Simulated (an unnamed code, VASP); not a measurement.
# GaP in two plane-wave programs, part 2 of 2

Wanted: the spread between two codes on one cell, functional and k mesh. The structure shown is the start of the unnamed-code relaxation below; VASP solves that cell, so the two are compared at the walk's first step.

VASP 6.6.1 and the unnamed code.

So far. Step 3 (VASP: single point, PBE, start cell, pair 1): The run ends at a pressure of 5.91 GPa, with forces up to 0.11 eV/Å.

## Step 6: VASP: single point, PBE, start cell, pair 2

Level of this step: PBE; plane waves and PAW (P, Ga_d) (VASP).

The same cell, functional and mesh now go to VASP, with its own data sets.

Input file INCAR:

```
SYSTEM = GaP
PREC = Accurate
ENCUT = 400
EDIFF = 1E-06
NELM = 120
ISMEAR = 0
SIGMA = 0.01
LREAL = .FALSE.
ALGO = Normal
GGA = PE
NBANDS = 15
LORBIT = 11
LWAVE = .FALSE.
LCHARG = .FALSE.
ISIF = 2
LASPH = .TRUE.
GGA_COMPAT = .FALSE.
EFERMI = MIDGAP
KPAR = 2
```

Input file POSCAR:

```
GaP
1.0
    0.0710540000      2.7417160000      2.7417160000
    2.7417160000      0.0710540000      2.7417160000
    2.7417160000      2.7417160000      0.0710540000
P Ga
1 1
Direct
    0.7513197441      0.7513197441      0.7513197441
    0.9986801659      0.9986801659      0.9986801659
```

Input file KPOINTS:

```
Automatic mesh
0
Gamma
12 12 12
0 0 0
```

Potentials, in the order of the species: P and Ga_d (PBE family, release 64).

On the command line:

```console
$ mpirun -np 2 vasp_std
```

Numbers of over 12 decimals in the logs are rounded to 6 here.

Log:

```text
[... set-up lines as in an earlier step ...]
 entering main loop
       N       E                     dE             d eps       ncg     rms          rms(c)
DAV:   1     0.722656625500E+02    0.72266E+02   -0.80111E+03  5812   0.150E+03
DAV:   2    -0.401738886741E+01   -0.76283E+02   -0.73063E+02  6419   0.280E+02
DAV:   3    -0.927379438720E+01   -0.52564E+01   -0.52401E+01  7126   0.628E+01
DAV:   4    -0.935689623222E+01   -0.83102E-01   -0.83072E-01  7102   0.855E+00
[...]
DAV:  10    -0.908033058220E+01   -0.59298E-04   -0.11531E-04  8975   0.120E-01    0.382E-02
DAV:  11    -0.908039749908E+01   -0.66917E-04   -0.84286E-05  6517   0.791E-02    0.514E-03
DAV:  12    -0.908039755013E+01   -0.51046E-07   -0.36901E-06  7280   0.253E-02
   1 F= -.90803976E+01 E0= -.90803976E+01  d E =0.000000E+00
```

From OUTCAR (step 6):

```text
  Total        1.0608199      1.0608199      1.0608199     -0.4982410     -0.4982410     -0.4982410
  in kB       42.9013065     42.9013065     42.9013065    -20.1496881    -20.1496881    -20.1496881
  external PRESSURE =      42.9013065 kB  Pullay stress =       0.0000000 kB

 POSITION                                       TOTAL-FORCE (eV/Angst)
 -----------------------------------------------------------------------------------
      4.17320      4.17320      4.17320         0.058880      0.058880      0.058880
      5.54715      5.54715      5.54715        -0.058880     -0.058880     -0.058880
 -----------------------------------------------------------------------------------
    total drift:                               -0.000191     -0.000191     -0.000191

  FREE ENERGIE OF THE ION-ELECTRON SYSTEM (eV)
  ---------------------------------------------------
  free  energy   TOTEN  =        -9.0803975501 eV

  energy  without entropy=       -9.0803975501  energy(sigma->0) =       -9.08039755

[... 1 part as in an earlier step ...]

[... 2 further parts left out ...]
[key lines of the parts left out:]
E-fermi :   5.6643
```

The run ends at a pressure of 4.29 GPa, with forces up to 0.10 eV/Å.

## Step 7: Side by side

Forces (eV/Å; atoms numbered as in POSCAR):

```
atom         unnamed x, y, z            VASP x, y, z
  P1     0.062, 0.062, 0.062     0.059, 0.059, 0.059
 Ga2  -0.062, -0.062, -0.062  -0.059, -0.059, -0.059
```

The forces differ by 2.7 meV/Å r.m.s., which is 4.6 % of the r.m.s. force of 0.059 eV/Å (both taken over all components).

## Step 8: unnamed code: relaxation, PBE

The two programs are compared at the cell with which this relaxation starts, whose forces are those of its first step. The cell compared in this pair holds 40.26 Å³, against 39.62 Å³ for the pair before.

The structure compared here is the start of the unnamed-code relaxation; VASP solves that cell, so the two are compared at the walk's first step.

Input file input.yaml:

```yaml
crystal:
  lattice:
    - [0.0445667007, 2.7427614338, 2.7427614338]
    - [2.7427614338, 0.0445667007, 2.7427614338]
    - [2.7427614338, 2.7427614338, 0.0445667007]
  atoms:
    - { symbol: P, position: [0.7506391687, 0.7506391687, 0.7506391687] }
    - { symbol: Ga, position: [-0.0006391687, -0.0006391687, -0.0006391687] }
  conventional_axes: [[-1, 1, 0], [0, -1, 1], [1, 1, 1]]
kpoints:
  mp_grid: { grid: [12, 12, 12] }
hamiltonian:
  xc: pbe
  pseudopotentials: { kind: paw, paw: { folder: soft_1 } }
scf:
  occupations: { method: fixed }
output:
  forces: true
  stress: true
  eigenvalues: true
relax:
  adjacent_minimum: "off"
  f_tol: 0.001
  max_steps: 60
  cell: { stress_tol: 0.01, fix: [a, b, gamma] }
```

On the command line:

```console
$ dft run input.yaml --threads 4 --pin off --max-ram 10240MiB --backend cpu --events-out ev --progress --plain --runs-dir out
```

Log:

```text
[...]
Crystal: 2 atoms, lattice volume = 40.260 Å³
Basis set: ecut = 420 eV, 779 PW (Γ), exchange–correlation on 54×54×54 points (8 copies of the dense FFT grid, shifted against one another)
Bands: 13, of which v1, the nominal top of the filled ones, is band 9 counted from 1 (8 counted from 0)
Symmetry: 6 space group operations
[...]
k-points: 189 of 1728 (time reversal used)
[...]
k-point 188: bands = [... 5 lower, -3.4694, 0.3914, 6.1114, 6.1114, 9.0566, 11.9455, 11.9455, 15.4876]
--- Relaxed structure (4 steps of the walk, 4 accepted, 1 SCFs on fresh bases) ---
[...]
cell:  # Å, volume = 40.4381 Å³
    - [0.052699, 2.750893, 2.750893]
    - [2.750893, 0.052699, 2.750893]
    - [2.750893, 2.750893, 0.052699]
  atoms:
    - { symbol: P, position: [0.751320, 0.751320, 0.751320] }
    - { symbol: Ga, position: [-0.00131976, -0.00131976, -0.00131976] }
[key lines of the parts left out:]
SCF converged after 7 iterations
Free energy (F): -4539.545000 eV
Fermi energy:    7.164366 eV
P = ⅓ Tr σ = 2.6329 GPa (26.329 kbar)
```

Elapsed: 15 s, on 4 threads of Arm Neoverse V1, shared host; peak memory 0.44 GiB.

## Step 9: VASP: single point, PBE, start cell, pair 3

The same cell, functional and mesh now go to VASP, with its own data sets.

INCAR is that of step 6.

Input file POSCAR:

```
GaP
1.0
    0.0445670000      2.7427610000      2.7427610000
    2.7427610000      0.0445670000      2.7427610000
    2.7427610000      2.7427610000      0.0445670000
P Ga
1 1
Direct
    0.7506392754      0.7506392754      0.7506392754
    0.9993607698      0.9993607698      0.9993607698
```

KPOINTS is that of step 6.

On the command line:

```console
$ mpirun -np 2 vasp_std
```

Log:

```text
[... set-up lines as in an earlier step ...]
 entering main loop
       N       E                     dE             d eps       ncg     rms          rms(c)
DAV:   1     0.723359249370E+02    0.72336E+02   -0.80386E+03  5837   0.150E+03
DAV:   2    -0.399851526434E+01   -0.76334E+02   -0.73173E+02  6370   0.280E+02
DAV:   3    -0.929340602860E+01   -0.52949E+01   -0.52772E+01  7182   0.630E+01
DAV:   4    -0.937574683035E+01   -0.82341E-01   -0.82322E-01  7046   0.855E+00
[...]
DAV:  10    -0.910616415188E+01   -0.63136E-04   -0.11348E-04  8996   0.115E-01    0.400E-02
DAV:  11    -0.910623364718E+01   -0.69495E-04   -0.92242E-05  6636   0.824E-02    0.485E-03
DAV:  12    -0.910623344644E+01    0.20074E-06   -0.34060E-06  7133   0.249E-02
   1 F= -.91062334E+01 E0= -.91062334E+01  d E =0.000000E+00
```

Hardware: 2 MPI ranks of Intel Xeon 6975P-C (Granite Rapids), shared host.

From OUTCAR (step 9):

```text
  Total        0.6961665      0.6961665      0.6961665     -0.3201104     -0.3201104     -0.3201104
  in kB       27.7041775     27.7041775     27.7041775    -12.7389010    -12.7389010    -12.7389010
  external PRESSURE =      27.7041775 kB  Pullay stress =       0.0000000 kB

 POSITION                                       TOTAL-FORCE (eV/Angst)
 -----------------------------------------------------------------------------------
      4.15110      4.15110      4.15110         0.052739      0.052739      0.052739
      5.52655      5.52655      5.52655        -0.052739     -0.052739     -0.052739
 -----------------------------------------------------------------------------------
    total drift:                               -0.000008     -0.000008     -0.000008

  FREE ENERGIE OF THE ION-ELECTRON SYSTEM (eV)
  ---------------------------------------------------
  free  energy   TOTEN  =        -9.1062334464 eV

  energy  without entropy=       -9.1062334464  energy(sigma->0) =       -9.10623345

[... 1 part as in an earlier step ...]

[... 2 further parts left out ...]
[key lines of the parts left out:]
E-fermi :   5.5141
```

The run ends at a pressure of 2.77 GPa, with forces up to 0.091 eV/Å.

## Step 10: Side by side

Forces (eV/Å; atoms numbered as in POSCAR):

```
atom         unnamed x, y, z            VASP x, y, z
  P1     0.054, 0.054, 0.054     0.053, 0.053, 0.053
 Ga2  -0.055, -0.055, -0.055  -0.053, -0.053, -0.053
```

The forces differ by 1.8 meV/Å r.m.s., which is 3.4 % of the r.m.s. force of 0.053 eV/Å (both taken over all components).

## Step 11: Outcome

```yaml
r_m_s_force_difference_single_point_pbe_start_cell_pair_1: 3.7 meV/Å
r_m_s_force_difference_single_point_pbe_start_cell_pair_2: 2.7 meV/Å
r_m_s_force_difference_single_point_pbe_start_cell_pair_3: 1.8 meV/Å
```

What this shows: The r.m.s. force difference is 3.7 meV/Å (single point, PBE, start cell, pair 1), within the 12 meV/Å picked in this series as the mark of a large difference. 13 further pairs of this series are not shown here. How closely two codes agree says nothing of how well the functional describes the real material.

[Lines on the potential files, build, host, timing and source positions are cut from VASP's logs without a mark.]

[Logs are printed without paths, hosts, clocks, repeated set-up lines and the standing remarks that a program may print on its own settings, such as how far it seeks lower states.]

[Hosts, paths, dates, database ids (printed as entryN), source tags and the programs' standing remarks are cut or masked in the printed files.]

[VASP runs that did not converge can be left out without a line of their own.]
